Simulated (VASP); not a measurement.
# GaSi3 (Fm-3m) in VASP: a series of runs

The runs below take GaSi3 through single point, with PBE.

Program: VASP 6.6.1. These are calculated values, not measurements. Logs are shortened: lines on timing, memory, paths and dates and some standing lists are left out, and cuts for length are marked.

**1. The cell of the first run**

The structure is cubic, space group Fm-3m (No. 225). Conventional cell: a = 6.322 Å, b = 6.322 Å, c = 6.322 Å, α = 90.00°, β = 90.00°, γ = 90.00°. Within 3.6 Å of Ga (site symmetry m-3m) lie 14 Si at 2.74 to 3.16 Å. Si (site symmetry -43m) has 4 Ga at 2.74 Å and 10 Si at 2.74 to 3.16 Å within 3.6 Å. Within 3.6 Å of Si (site symmetry m-3m) lie 8 Si at 2.74 Å and 6 Ga at 3.16 Å.

**2. Single point, PBE (Ge replaced by Si, lengths x 0.966, strained)**

Input file INCAR:

```
PREC = Accurate
ENCUT = 520
EDIFF = 1E-6
ISMEAR = 0
SIGMA = 0.1
LREAL = False
LASPH = True
NELM = 100
ALGO = Normal
ISIF = 2
LWAVE = False
LCHARG = False
GGA = PE
NBANDS = 20
```

Input file KPOINTS:

```
regular mesh
0
Gamma
  6 6 6
```

Input file POSCAR:

```
GaSi3
1.0
    0.0000000000      3.1609184958      3.1609184958
    3.1609184958      0.0000000000      3.1609184958
    3.1609184958      3.1609184958      0.0000000000
Ga Si
1 3
Direct
    0.0000000000      0.0000000000      0.0000000000
    0.2500000000      0.2500000000      0.2500000000
    0.7500000000      0.7500000000      0.7500000000
    0.5000000000      0.5000000000      0.5000000000
```

Potentials or basis: VASP PAW PBE potentials, release 64 (Ga_d, Si).

Command:

```
$ cat potpaw_PBE.64/Ga_d/POTCAR potpaw_PBE.64/Si/POTCAR > POTCAR
$ mpirun -np 1 vasp_std > vasp.out
```

OUTCAR:

```text
PREC = Accurate
   ENCUT = 520
   EDIFF = 1E-6
   ISMEAR = 0
   LREAL = False
   LASPH = True
   NELM = 100
   ISIF = 2
   GGA = PE

 ion  position               nearest neighbor table
   1  0.000  0.000  0.000-   3 2.74   3 2.74   3 2.74   2 2.74   2 2.74   2 2.74   3 2.74   2 2.74

   2  0.250  0.250  0.250-   1 2.74   1 2.74   1 2.74   4 2.74   4 2.74   4 2.74   4 2.74   1 2.74

   3  0.750  0.750  0.750-   4 2.74   4 2.74   4 2.74   1 2.74   1 2.74   1 2.74   4 2.74   1 2.74

   4  0.500  0.500  0.500-   2 2.74   2 2.74   2 2.74   3 2.74   3 2.74   3 2.74   3 2.74   2 2.74

  LATTYP: Found a face centered cubic cell.
 ALAT       =     6.3218369916

  Lattice vectors:

 A1 = (   0.0000000000,   3.1609184958,   3.1609184958)
 A2 = (   3.1609184958,   0.0000000000,   3.1609184958)
 A3 = (   3.1609184958,   3.1609184958,   0.0000000000)

Analysis of symmetry for initial positions (statically):
=====================================================================
 Subroutine PRICEL returns:
 Original cell was already a primitive cell.

 Routine SETGRP: Setting up the symmetry group for a
 face centered cubic supercell.

 Subroutine GETGRP returns: Found 48 space group operations
 (whereof 48 operations were pure point group operations)
 out of a pool of 48 trial point group operations.

The static configuration has the point symmetry O_h .

Analysis of symmetry for dynamics (positions and initial velocities):
=====================================================================
 Subroutine PRICEL returns:
 Original cell was already a primitive cell.

 Routine SETGRP: Setting up the symmetry group for a
 face centered cubic supercell.

 Subroutine GETGRP returns: Found 48 space group operations
 (whereof 48 operations were pure point group operations)
 out of a pool of 48 trial point group operations.

The dynamic configuration has the point symmetry O_h .

 Subroutine INISYM returns: Found 48 space group operations
 (whereof 48 operations are pure point group operations),
 and found     1 'primitive' translations

----------------------------------------------------------------------------------------

                                     Primitive cell

  volume of cell :      63.1640

  direct lattice vectors                    reciprocal lattice vectors
     0.000000000  3.160918496  3.160918496    -0.158181870  0.158181870  0.158181870
[... 80 lines left out ...]
   NELM   =    100;   NELMIN=  2; NELMDL= -5     # of ELM steps
   EDIFF  = 0.1E-05   stopping-criterion for ELM
   LREAL  =      F    real-space projection
   EDIFFG = 0.1E-04   stopping-criterion for IOM
   NSW    =      0    number of steps for IOM
   IBRION =     -1    ionic relax: 0-MD 1-quasi-New 2-CG
   NFREE  =      0    steps in history (QN), initial steepest desc. (CG)
   ISIF   =      2    stress and relaxation
   ISYM   =      2    0-nonsym 1-usesym 2-fastsym
   POTIM  = 0.5000    time-step for ionic-motion
   TEBEG  =    0.0;   TEEND  =   0.0 temperature during run
   PSTRESS=    0.0 pullay stress
   NELECT =      25.0000    total number of electrons
   NUPDOWN=      -1.0000    fix difference up-down
   EMIN   =  10.00;   EMAX   =-10.00  energy-range for DOS
   EFERMI =   0.00;   METHOD = LEGACY
   ISMEAR =     0;   SIGMA  =   0.10  broadening in eV -4-tet -1-fermi 0-gaus
   EFERMI_NEDOS =   21; number of points for ismear=-14 and -15
   IALGO  =     38    algorithm
   IMIX   =      4    mixing-type and parameters
     AMIX     =   0.40;   BMIX     =  1.00
     AMIX_MAG =   1.60;   BMIX_MAG =  1.00
  volume/ion in A,a.u.               =      15.79       106.56
  Fermi-wavevector in a.u.,A,eV,Ry     =   1.201983  2.271418 19.657185  1.444762
  Thomas-Fermi vector in A             =   2.337777
   LORBIT       =      0    0 simple, 1 ext, 2 COOP (PROOUT), +10 PAW based schemes
   GGA     = PE    functional components
   LHFCALC =     F    Hartree Fock is set to
   AEXX    =    0.0000 exact exchange contribution
   IVDW    =     0    specifies the selected vdW correction
   LEPSILON=     F    determine dielectric tensor
   LRPA    =     F    only Hartree local field effects (RPA)
 non-spin polarized calculation
 Gauss-broadening in eV      SIGMA  =   0.10
  energy-cutoff  :      520.00
  volume of cell :       63.16
 maximum number of plane-waves:      1724
 NGX is ok and might be reduce to    36
   NGX = 17   NGY = 17   NGZ = 17

 number of electron      25.0000008 magnetization

 Free energy of the ion-electron system (eV)
  ---------------------------------------------------
  ext. energy  EPLUGINS =         0.00000000
  ---------------------------------------------------
  free energy    TOTEN  =       -17.12081962 eV

  energy without entropy =      -17.09884262  energy(sigma->0) =      -17.10983112

 E-fermi :   8.5190     XC(G=0): -11.1221

 val. band max:        8.4172922246   @ k =   0.5000   0.1667   0.0000
 cond. band min:       8.5251027520   @ k =   0.5000   0.1667   0.0000
 fundamental gap:      0.1078105274
 Fermi energy:         8.5190368043

 k-point     1 :       0.0000    0.0000    0.0000
  band No.  band energies     occupation
      1      -6.3618      2.00000
      2      -6.3618      2.00000
      3      -6.3618      2.00000
      4      -6.3155      2.00000
      5      -6.3155      2.00000
      6      -4.7806      2.00000
[... 357 lines left out ...]
     19      14.8465      0.00000
     20      15.6562      0.00000

------------------------ aborting loop because EDIFF is reached ----------------------------------------

  FORCE on cell =-STRESS in cart. coord.  units (eV):
  Direction    XX          YY          ZZ          XY          YZ          ZX
  --------------------------------------------------------------------------------------
  -------------------------------------------------------------------------------------
  Total       -0.2976550     -0.2976550     -0.2976550      0.0000000      0.0000000     -0.0000000
  in kB       -7.5501206     -7.5501206     -7.5501206      0.0000000      0.0000000     -0.0000000
  external PRESSURE =      -7.5501206 kB  Pullay stress =       0.0000000 kB

 VOLUME and BASIS-vectors are now :
 -----------------------------------------------------------------------------
  energy-cutoff  :      520.00
  volume of cell :       63.16
      direct lattice vectors                 reciprocal lattice vectors
     0.000000000  3.160918496  3.160918496    -0.158181870  0.158181870  0.158181870
     3.160918496  0.000000000  3.160918496     0.158181870 -0.158181870  0.158181870
     3.160918496  3.160918496  0.000000000     0.158181870  0.158181870 -0.158181870

 POSITION                                       TOTAL-FORCE (eV/Angst)
 -----------------------------------------------------------------------------------
      0.00000      0.00000      0.00000         0.000000     -0.000000     -0.000000
      1.58046      1.58046      1.58046        -0.000000      0.000000     -0.000000
      4.74138      4.74138      4.74138         0.000000      0.000000      0.000000
      3.16092      3.16092      3.16092         0.000000     -0.000000     -0.000000
 -----------------------------------------------------------------------------------
    total drift:                               -0.000000      0.000000      0.000000

  FREE ENERGIE OF THE ION-ELECTRON SYSTEM (eV)
  ---------------------------------------------------
  free  energy   TOTEN  =       -17.1208196153 eV

  energy  without entropy=      -17.0988426212  energy(sigma->0) =      -17.10983112
```

stdout:

```text
POSCAR found type information on POSCAR GaSi
 POSCAR found :  2 types and       4 ions
 scaLAPACK will be used
 LDA part: xc-table for (Slater+PW92), standard interpolation
 POSCAR, INCAR and KPOINTS ok, starting setup
 FFT: planning ... GRIDC
 FFT: planning ... GRID_SOFT
 FFT: planning ... GRID
 WAVECAR not read
 entering main loop
```

Wall time 20 s (1 thread of Intel Xeon Platinum 8259CL at 2.50GHz (Skylake/Cascade Lake), shared host); peak memory 0.2 GiB.

What came out:

| Item | Value |
| --- | --- |
| Free energy | -17.1208 eV |
| Pressure | -0.8 GPa |
| Band gap on the k mesh | zero (an odd number of electrons rules out a gap without spin polarisation) |

Caveat: the cell differs from its parent crystal (Ge replaced by Si, lengths x 0.966, strained).

**3. Single point, PBE (Ge replaced by Si, lengths x 0.966, strained)**

Input file INCAR:

```
SYSTEM = GaSi3
PREC     = Accurate       ! precision mode
ENCUT    = 520            ! plane-wave cutoff, eV
EDIFF    = 1E-7           ! SCF threshold, eV
ISMEAR   = 0              ! smearing method
SIGMA    = 0.1            ! smearing width, eV
LREAL    = .False.        ! projectors in reciprocal space
LASPH    = .True.         ! aspherical terms in the spheres
NELM     = 100            ! most SCF steps
ALGO     = Normal         ! electronic algorithm
ISIF     = 2              ! what is computed and relaxed
LWAVE    = .False.        ! write WAVECAR
LCHARG   = .False.        ! write CHGCAR
GGA      = PE             ! functional
NBANDS   = 20             ! bands
```

Input file KPOINTS:

```
regular mesh
0
Gamma
  12 12 12
  0 0 0
```

POSCAR is that of step 2.

Potentials or basis: VASP PAW PBE potentials, release 64 (Ga_d, Si).

Command:

```
$ cat potpaw_PBE.64/Ga_d/POTCAR potpaw_PBE.64/Si/POTCAR > POTCAR
$ mpirun -np 1 vasp_std > vasp.out
```

Run time: 78 s. Hardware: 1 thread of Intel Xeon Platinum 8259CL at 2.50GHz (Skylake/Cascade Lake), shared host; peak memory 0.25 GiB.

The run converged. Its results:

| Item | Value |
| --- | --- |
| Free energy | -17.2613 eV |
| Pressure | -0.1 GPa |
| Band gap on the k mesh | zero (an odd number of electrons rules out a gap without spin polarisation) |

Levels at points of the mesh, in eV from the Fermi level:
```tsv
k point	band 9	band 10	band 11	band 12	band 13	band 14	band 15	band 16
(0.00, 0.00, 0.00)	-2.21	-2.21	-2.21	-2.11	-2.11	-2.11	0.17	0.17
(0.50, 0.00, 0.00)	-3.33	-3.26	-3.26	-2.86	-2.86	2.72	2.96	4.01
(0.50, 0.50, 0.00)	-5.89	-5.75	-5.75	3.08	3.08	3.67	3.67	4.46
```

Caveat: the cell differs from its parent crystal (Ge replaced by Si, lengths x 0.966, strained).

The gap in the log of VASP goes by the Fermi energy; the results here count the filled bands.